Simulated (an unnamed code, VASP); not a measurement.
# Cross-check of Mg10P38O105 (glassy 66P2O5-34MgO (mol %)) between VASP and the unnamed code

Wanted: the spread between two codes on one cell, functional and k mesh. The cell is taken from a series of runs on this material, whose earlier steps may have relaxed, scaled, displaced or heated it; both programs get it as it stands.

Calculated with the unnamed code; plane waves, with VASP 6.6.1 beside it; PBE.

### 1. The structure

The cell holds 153 atoms: 38 P, 10 Mg and 105 O. Cell: a = 12.748 Å, b = 12.748 Å, c = 12.748 Å, α = 90.0°, β = 90.0°, γ = 90.0°. As first built, before any earlier steps moved the atoms or strained the cell (in the runner's words): 153 atoms (38 P, 10 Mg, 105 O) placed at random at 2.44 g/cm^3, melted at 4000 K for 10 ps at fixed volume with the Morse and Coulomb pair potential with partial charges (Pedone, Malavasi, Menziani, Cormack and Segre, J. Phys. Chem. B 110, 11780 (2006)). Quenched from 4000 K to 300 K at 50 K/ps and fixed volume, held 10 ps at zero pressure.

### 2. VASP: single point, PBE

With cell and atoms fixed, the geometry can't cause a difference; cores, projectors, grids and the points listed under the comparison can.

Lines of VASP's logs that name or quote its potential files are left out.

The input, INCAR:

```
SYSTEM = Mg10P38O105
PREC = Accurate
ENCUT = 600
EDIFF = 1E-06
NELM = 120
ISMEAR = -1
SIGMA = 0.05
LREAL = Auto
ALGO = Normal
GGA = PE
NBANDS = 527
LORBIT = 11
LWAVE = .FALSE.
LCHARG = .FALSE.
ISIF = 2
LASPH = .TRUE.
GGA_COMPAT = .FALSE.
EFERMI = MIDGAP
```

The input, POSCAR:

```
Mg10P38O105
1.0
   12.7476500000      0.0000000000      0.0000000000
    0.0000000000     12.7476500000      0.0000000000
    0.0000000000      0.0000000000     12.7476500000
P Mg O
38 10 105
Direct
    0.0309200000      0.1622600000      0.8892600000
    0.5322900000      0.5008400000      0.9123700000
    0.2322800000      0.2589700000      0.1805600000
    0.5710500000      0.0846000000      0.7220700000
    0.9179800000      0.0773500000      0.2860600000
    0.6567400000      0.1400700000      0.0677500000
    0.3171600000      0.6016600000      0.9120800000
    0.1161800000      0.5424400000      0.0099000000
    0.4851000000      0.4228100000      0.6804900000
    0.9040300000      0.6123600000      0.3103100000
    0.6513900000      0.8350000000      0.4918600000
    0.9885300000      0.2751800000      0.1657600000
    0.1345500000      0.5569600000      0.3487000000
    0.2223000000      0.6878700000      0.5335500000
    0.6745000000      0.7286900000      0.0547000000
    0.4091000000      0.8338300000      0.5396500000
    0.9991000000      0.7548800000      0.9690900000
    0.7868600000      0.7229100000      0.8433600000
    0.0440000000      0.3987600000      0.8257600000
    0.5050800000      0.6687400000      0.6915700000
    0.0914600000      0.3586000000      0.4846400000
    0.1626500000      0.0158700000      0.7445800000
    0.3398300000      0.0225100000      0.3946100000
    0.4541000000      0.0169600000      0.0128400000
    0.8260700000      0.0434000000      0.9385200000
    0.7443100000      0.1907300000      0.4231000000
    0.7397700000      0.9229200000      0.7056900000
    0.3340500000      0.4705900000      0.2598600000
    0.5412800000      0.1146800000      0.3197800000
    0.3110500000      0.9144200000      0.1790800000
[... 117 atom lines left out ...]
    0.5417100000      0.3241000000      0.4203100000
    0.4035800000      0.4496700000      0.3557600000
    0.5622200000      0.7083600000      0.0794000000
    0.6266300000      0.9699600000      0.7325000000
    0.5604700000      0.9992600000      0.2816100000
    0.6715400000      0.6219500000      0.2902900000
```

The input, KPOINTS:

```
Automatic mesh
0
Gamma
1 1 1
0 0 0
```

PAW data sets: P, Mg and O (PBE family, release 64).

On the command line:

```bash
export OMP_NUM_THREADS=3
mpirun -np 1 vasp_gam
```

Numbers of over 12 decimals in the logs are rounded to 6 here.

What it wrote:

```text
[banner, memory and clock lines left out]
running    1 mpi-ranks, on    1 nodes
[...]
Offloading initialized ...    1 GPUs detected
[...]
LDA part: xc-table for (Slater+PW92), standard interpolation
 POSCAR, INCAR and KPOINTS ok, starting setup
[...]
entering main loop
       N       E                     dE             d eps       ncg     rms          rms(c)
DAV:   1     0.894033846578E+04    0.89403E+04   -0.54352E+05  1078   0.175E+03
DAV:   2    -0.429048743285E+03   -0.93694E+04   -0.91038E+04  1309   0.407E+02
DAV:   3    -0.119501689224E+04   -0.76597E+03   -0.76018E+03  1252   0.125E+02
DAV:   4    -0.121161584605E+04   -0.16599E+02   -0.16497E+02  1276   0.193E+01
[...]
DAV:  18    -0.104010341117E+04    0.16335E-04   -0.31432E-05  1236   0.188E-02    0.645E-03
DAV:  19    -0.104010341221E+04   -0.10395E-05   -0.22000E-05  1244   0.898E-03    0.100E-02
DAV:  20    -0.104010341208E+04    0.12227E-06   -0.12218E-06   820   0.181E-03
   1 F= -.10401034E+04 E0= -.10401026E+04  d E =-.169944E-02
```

Hardware: 1 × NVIDIA H100 80GB HBM3 (shared with other runs) with 1 MPI rank × 3 threads of AMD EPYC 7R13 (Zen 3), shared host.

From OUTCAR (step 2):

```text
  FREE ENERGIE OF THE ION-ELECTRON SYSTEM (eV)
  ---------------------------------------------------
  free  energy   TOTEN  =     -1040.1034120839 eV

  energy  without entropy=    -1040.1017126443  energy(sigma->0) =    -1040.10256236

[... 1 further part left out ...]
```

The run ends at a pressure of 0.96 GPa, with forces up to 9.6 eV/Å.

### 3. The unnamed code: single point, PBE

The unnamed code runs on its default PAW (the set named soft_2) files.

The same cell, functional, mesh and smearing now go to the unnamed code, which takes its cutoff from its data sets.

The input, input.yaml:

```yaml
crystal:
  lattice:
    - [12.74765, 0.0, 0.0]
    - [0.0, 12.74765, 0.0]
    - [0.0, 0.0, 12.74765]
  atoms:
    - { symbol: P, position: [0.03092, 0.16226, 0.88926] }
    - { symbol: P, position: [0.53229, 0.50084, 0.91237] }
    - { symbol: P, position: [0.23228, 0.25897, 0.18056] }
    - { symbol: P, position: [0.57105, 0.0846, 0.72207] }
    - { symbol: P, position: [0.91798, 0.07735, 0.28606] }
    - { symbol: P, position: [0.65674, 0.14007, 0.06775] }
    - { symbol: P, position: [0.31716, 0.60166, 0.91208] }
    - { symbol: P, position: [0.11618, 0.54244, 0.0099] }
    - { symbol: P, position: [0.4851, 0.42281, 0.68049] }
    - { symbol: P, position: [0.90403, 0.61236, 0.31031] }
    - { symbol: P, position: [0.65139, 0.835, 0.49186] }
    - { symbol: P, position: [0.98853, 0.27518, 0.16576] }
    - { symbol: P, position: [0.13455, 0.55696, 0.3487] }
    - { symbol: P, position: [0.2223, 0.68787, 0.53355] }
    - { symbol: P, position: [0.6745, 0.72869, 0.0547] }
    - { symbol: P, position: [0.4091, 0.83383, 0.53965] }
    - { symbol: P, position: [0.9991, 0.75488, 0.96909] }
    - { symbol: P, position: [0.78686, 0.72291, 0.84336] }
    - { symbol: P, position: [0.044, 0.39876, 0.82576] }
    - { symbol: P, position: [0.50508, 0.66874, 0.69157] }
    - { symbol: P, position: [0.09146, 0.3586, 0.48464] }
    - { symbol: P, position: [0.16265, 0.01587, 0.74458] }
    - { symbol: P, position: [0.33983, 0.02251, 0.39461] }
    - { symbol: P, position: [0.4541, 0.01696, 0.01284] }
    - { symbol: P, position: [0.82607, 0.0434, 0.93852] }
    - { symbol: P, position: [0.74431, 0.19073, 0.4231] }
    - { symbol: P, position: [0.73977, 0.92292, 0.70569] }
    - { symbol: P, position: [0.33405, 0.47059, 0.25986] }
    - { symbol: P, position: [0.54128, 0.11468, 0.31978] }
    - { symbol: P, position: [0.31105, 0.91442, 0.17908] }
[... 117 atom lines left out ...]
    - { symbol: O, position: [0.54171, 0.3241, 0.42031] }
    - { symbol: O, position: [0.40358, 0.44967, 0.35576] }
    - { symbol: O, position: [0.56222, 0.70836, 0.0794] }
    - { symbol: O, position: [0.62663, 0.96996, 0.7325] }
    - { symbol: O, position: [0.56047, 0.99926, 0.28161] }
    - { symbol: O, position: [0.67154, 0.62195, 0.29029] }
kpoints:
  mp_grid: { grid: [1, 1, 1] }
hamiltonian:
  xc: pbe
scf:
  occupations: { method: fermi_dirac, width: 0.05 }
output:
  forces: true
  stress: true
  populations: true
  dos:
    method: { smearing: { sigma: 0.15 } }
    de: 0.1
    projected: { site_lists: { Mg: [Mg], O: [O], P: [P] } }
  eigenvalues: true
```

On the command line:

```bash
dft run input.yaml --threads 4 --pin off --max-ram 8192MiB --backend cpu --events-out ev --progress --plain --runs-dir out
```

What it wrote:

```text
Engine: dft, aarch64-unknown-linux-gnu
Pseudopotentials: kind: paw
Pseudopotential: P, paw, valence charge 5, recommended cutoff 420 eV (normal), P.paw
Pseudopotential: Mg, paw, valence charge 10, recommended cutoff 420 eV (normal), Mg.paw
Pseudopotential: O, paw, valence charge 6, recommended cutoff 420 eV (normal), O.paw
Functional definition: PBE
  parameter kappa = 0.804
  parameter beta = 0.066725
  exchange = pbe_x(kappa = kappa, mu = beta*pi^2/3)
  correlation = pbe_c(beta = beta)
Crystal: 153 atoms, lattice volume = 2071.526 Å³
Basis set: ecut = 420 eV, 40483 PW (Γ), exchange–correlation on 180×180×180 points (8 copies of the dense FFT grid, shifted against one another)
Bands: 613, of which v1, the nominal top of the filled ones, is band 460 counted from 1 (459 counted from 0)
Symmetry: 1 space group operations
Space group: P1 (ITA 1), of the structure as read, at distance tolerance 1.3e-4 Å
k-points: 1
Non-local potential: P, projectors of the file, l = 0: 2, l = 1: 2, l = 2: 2
Non-local potential: Mg, projectors of the file, l = 0: 3, l = 1: 2, l = 2: 1
Non-local potential: O, projectors of the file, l = 0: 2, l = 1: 2, l = 2: 1
PAW form: soft (Blöchl's): semilocal exchange-correlation on the pseudo side does not see the compensation charge
PAW one-centre angular grid: P, 110 points (default); XC on 64 Gauss nodes
PAW one-centre angular grid: Mg, 110 points (default); XC on 64 Gauss nodes
PAW one-centre angular grid: O, 110 points (default); XC on 64 Gauss nodes
Initial density: superposition of atomic densities (neutral atoms: chi_scale 0, normalization atom), corrected by the library's trained network
Initial wavefunctions: pseudopotential atomic-orbital guess
Functional: x = pbe(κ = 0.804, μ = 0.219515), c = pbe(β = 0.066725)
SCF iter   1: F=—  HF=-107570.592075 eV  |F-HF|=—  |Δ(HF+E_count)|=         —  Δρ=5.76e-3  dr2=1.14e0  ethr=1.77e-3  ⟨swp⟩=7.0  Hψ=3177  notcnv=0  defer=119
preconditioner: auto → Resta (q_TF=auto, 2.383 Å⁻¹)  ε∞=3.1  [insulator: Δε(μ)=1.694 eV  Ē_g=16.392 eV  σ=0.050 eV  W_gap=1.00  n_scr=460 (ndim 8)  ℏωp=23.6 eV  f_vac=0.196  D(μ)=0.00/eV (n_scr^D=0)  ε∞_Penn≈3.1]
SCF iter   2: F=—  HF=-107570.309182 eV  |F-HF|=—  |Δ(HF+E_count)|=   2.83e-1  Δρ=3.02e-3  dr2=2.49e-1  ethr=1.23e-4  ⟨swp⟩=3.0  Hψ=1052  notcnv=0  defer=146
SCF iter   3: F=—  HF=-107570.246838 eV  |F-HF|=—  |Δ(HF+E_count)|=   6.23e-2  Δρ=1.32e-3  dr2=7.56e-2  ethr=2.70e-5  ⟨swp⟩=3.0  Hψ=834  notcnv=0  defer=146
SCF iter   4: F=—  HF=-107570.223925 eV  |F-HF|=—  |Δ(HF+E_count)|=   2.29e-2  Δρ=6.10e-4  dr2=8.67e-3  ethr=8.22e-6  ⟨swp⟩=2.0  Hψ=1125  notcnv=0  defer=147
SCF iter   5: F=—  HF=-107570.222738 eV  |F-HF|=—  |Δ(HF+E_count)|=   1.19e-3  Δρ=3.37e-4  dr2=2.17e-3  ethr=9.43e-7  ⟨swp⟩=3.0  Hψ=955  notcnv=0  defer=147
SCF iter   6: F=—  HF=-107570.222523 eV  |F-HF|=—  |Δ(HF+E_count)|=   2.15e-4  Δρ=1.04e-4  dr2=1.99e-4  ethr=2.35e-7  ⟨swp⟩=3.0  Hψ=809  notcnv=0  defer=147
SCF iter   7: F=—  HF=-107570.222555 eV  |F-HF|=—  |Δ(HF+E_count)|=   3.20e-5  Δρ=5.48e-5  dr2=5.81e-5  ethr=2.16e-8  ⟨swp⟩=3.0  Hψ=1024  notcnv=0  defer=147
SCF iter   8: F=—  HF=-107570.223729 eV  |F-HF|=—  |Δ(HF+E_count)|=   1.17e-3  Δρ=1.74e-5  dr2=6.73e-6  ethr=6.31e-9  ⟨swp⟩=3.0  Hψ=925  notcnv=0  defer=147
SCF iter   9: F=—  HF=-107570.223731 eV  |F-HF|=—  |Δ(HF+E_count)|=   1.99e-6  Δρ=8.70e-6  dr2=1.49e-6  ethr=7.32e-10  ⟨swp⟩=3.0  Hψ=952  notcnv=0  defer=147
SCF iter  10: F=—  HF=-107570.223731 eV  |F-HF|=—  |Δ(HF+E_count)|=   2.19e-7  Δρ=3.85e-6  dr2=2.90e-7  ethr=1.62e-10  ⟨swp⟩=3.0  Hψ=1025  notcnv=0  defer=147
SCF iter  11: F=-107570.223731 eV  HF=-107570.223731 eV  |F-HF|=7.77e-9  |Δ(HF+E_count)|=   4.33e-8  Δρ=1.07e-6  dr2=2.79e-8  ethr=1.09e-11  ⟨swp⟩=20.0  Hψ=4020  notcnv=0
SCF 1 converged in 11 iterations: F = -107570.223731 eV  dr2 = 2.79e-8
  greatest PAW one-centre occupation: 1.000 electrons in one spin orbital (limit 2), on the Mg atom at site 46 (counted from 0), in its partial waves of l = 0
SCF converged after 11 iterations
Free energy (F): -107570.223731 eV
Harris-Foulkes:  -107570.223731 eV  (|F-HF|=7.77e-9)
Internal energy: -107570.222649 eV  (E = F + TS)
E sigma→0 (E₀):  -107570.223190 eV
Entropy (-TS):   -0.001082 eV (-0.007 meV/atom)
Fermi energy:    4.797979 eV
--- Per-component energies (eV) ---
  E_band       = -8171.641986
  E_kinetic    = 22430.054640
  E_local      = -79066.420441  (includes V_loc(G=0)·N_el)
  E_nonlocal   = 7152.966678
  E_hartree    = 29195.334482
  E_xc         = -10442.557708
  E_vxc        = -12658.801784  (∫ρ·V_xc dr)
  E_paw        = -41237.655815  (= ΣΔE_a)
  E_vpaw       = -4420.379029  (= ΣTr[D̂ρ^β])
  E_aug_tail   = 0.266339  (compensation charges beyond the density's cutoff)
  E_ewald      = -35602.210825
  E_smearing   = -0.001082  (= −TS)
  E_closure    = -0.000000  (closes the sum)
[...]
--- Löwdin populations: 153 sites ---
  site symbol       q [e]
     0      P      2.7528
     1      P      2.7824
     2      P      2.7410
     3      P      2.8666
     4      P      2.7491
     5      P      2.7110
     6      P      2.7714
     7      P      2.7564
     8      P      2.8338
     9      P      2.7379
    10      P      2.7199
    11      P      2.8173
    12      P      2.6800
    13      P      2.7111
    14      P      2.7597
    15      P      2.8069
    16      P      2.7435
    17      P      2.6927
    18      P      2.6981
    19      P      2.7801
    20      P      2.8131
    21      P      2.7771
    22      P      2.7046
    23      P      2.7295
[...]
145      O      6.9247
   146      O      6.9181
   147      O      6.7939
   148      O      6.7224
   149      O      6.8831
   150      O      6.7211
   151      O      6.9685
   152      O      6.8672
  spilling = 0.016806 (of n_electrons = 920.000000)
```

Elapsed: 76 s, on 4 threads of Arm Neoverse V1, shared host; peak memory 3.3 GiB.

### 4. Comparison

Known differences besides the potentials themselves: the data sets hold 920 valence electrons in the unnamed code (on its default PAW (the set named soft_2) files) and 840 in VASP; the cutoff is 420 eV in the unnamed code and 600 eV in VASP (PREC = Accurate, projectors in real space). Total energies have different zeros and are not compared.

Both answers:

```csv
quantity,unnamed code,VASP,difference
pressure (GPa),2.16,0.96,+1.20
gap on the k mesh (eV),0.735,0.683,+0.052
```

Forces on 8 of the 153 atoms, those with the largest forces and the largest differences (eV/Å; atoms numbered as in POSCAR):

```
atom         unnamed x, y, z            VASP x, y, z
  P2    2.933, 2.411, -4.096    2.838, 2.335, -3.966
 P16     1.341, 0.138, 7.626     1.321, 0.164, 7.450
 P25   0.059, -5.026, -2.578   0.047, -4.882, -2.531
 P29  -2.088, -3.660, -8.909  -2.004, -3.625, -8.675
 P31    3.298, 5.114, -0.514    3.214, 5.001, -0.481
 P35   -5.573, -2.120, 3.454   -5.420, -2.043, 3.338
 P36  -4.161, -2.183, -4.483  -4.034, -2.090, -4.413
 O89    -1.305, 1.201, 2.314    -1.224, 1.144, 2.164
```

The forces differ by 53 meV/Å r.m.s., which is 3.2 % of the r.m.s. force of 1.628 eV/Å (both taken over all components). A gap on the mesh is an upper bound, since the band edges may lie between its points.

### 5. What came out

```json
{
 "r.m.s. force difference (single point, PBE)": "3.2 % of the r.m.s. force",
 "difference in pressure (single point, PBE)": "1.2 GPa",
 "difference in gap on the k mesh (single point, PBE)": "0.052 eV"
}
```

The difference in pressure is 1.2 GPa (single point, PBE), beyond the 1 GPa picked in this series as the mark of a large difference. The data sets hold unlike numbers of valence electrons (920 in the unnamed code and 840 in VASP), so part of the differences may come from the potentials. By the marks of this series, far apart in the single point, PBE pair: the r.m.s. force difference, 3.2 % of the r.m.s. force and the difference in pressure, 1.2 GPa. What causes the difference of the single point, PBE pair stays open here. Such differences can come from data sets, numerical settings and the points named under the comparisons, not from the functional's error against experiment.

[Lines on the potential files, build, host, timing and source positions are cut from VASP's logs without a mark.]

[Logs are printed without paths, hosts, clocks, repeated set-up lines and the standing remarks that a program may print on its own settings, such as how far it seeks lower states.]

[Hosts, paths, dates, database ids (printed as entryN), source tags and the programs' standing remarks are cut or masked in the printed files.]

[VASP runs that did not converge can be left out without a line of their own.]
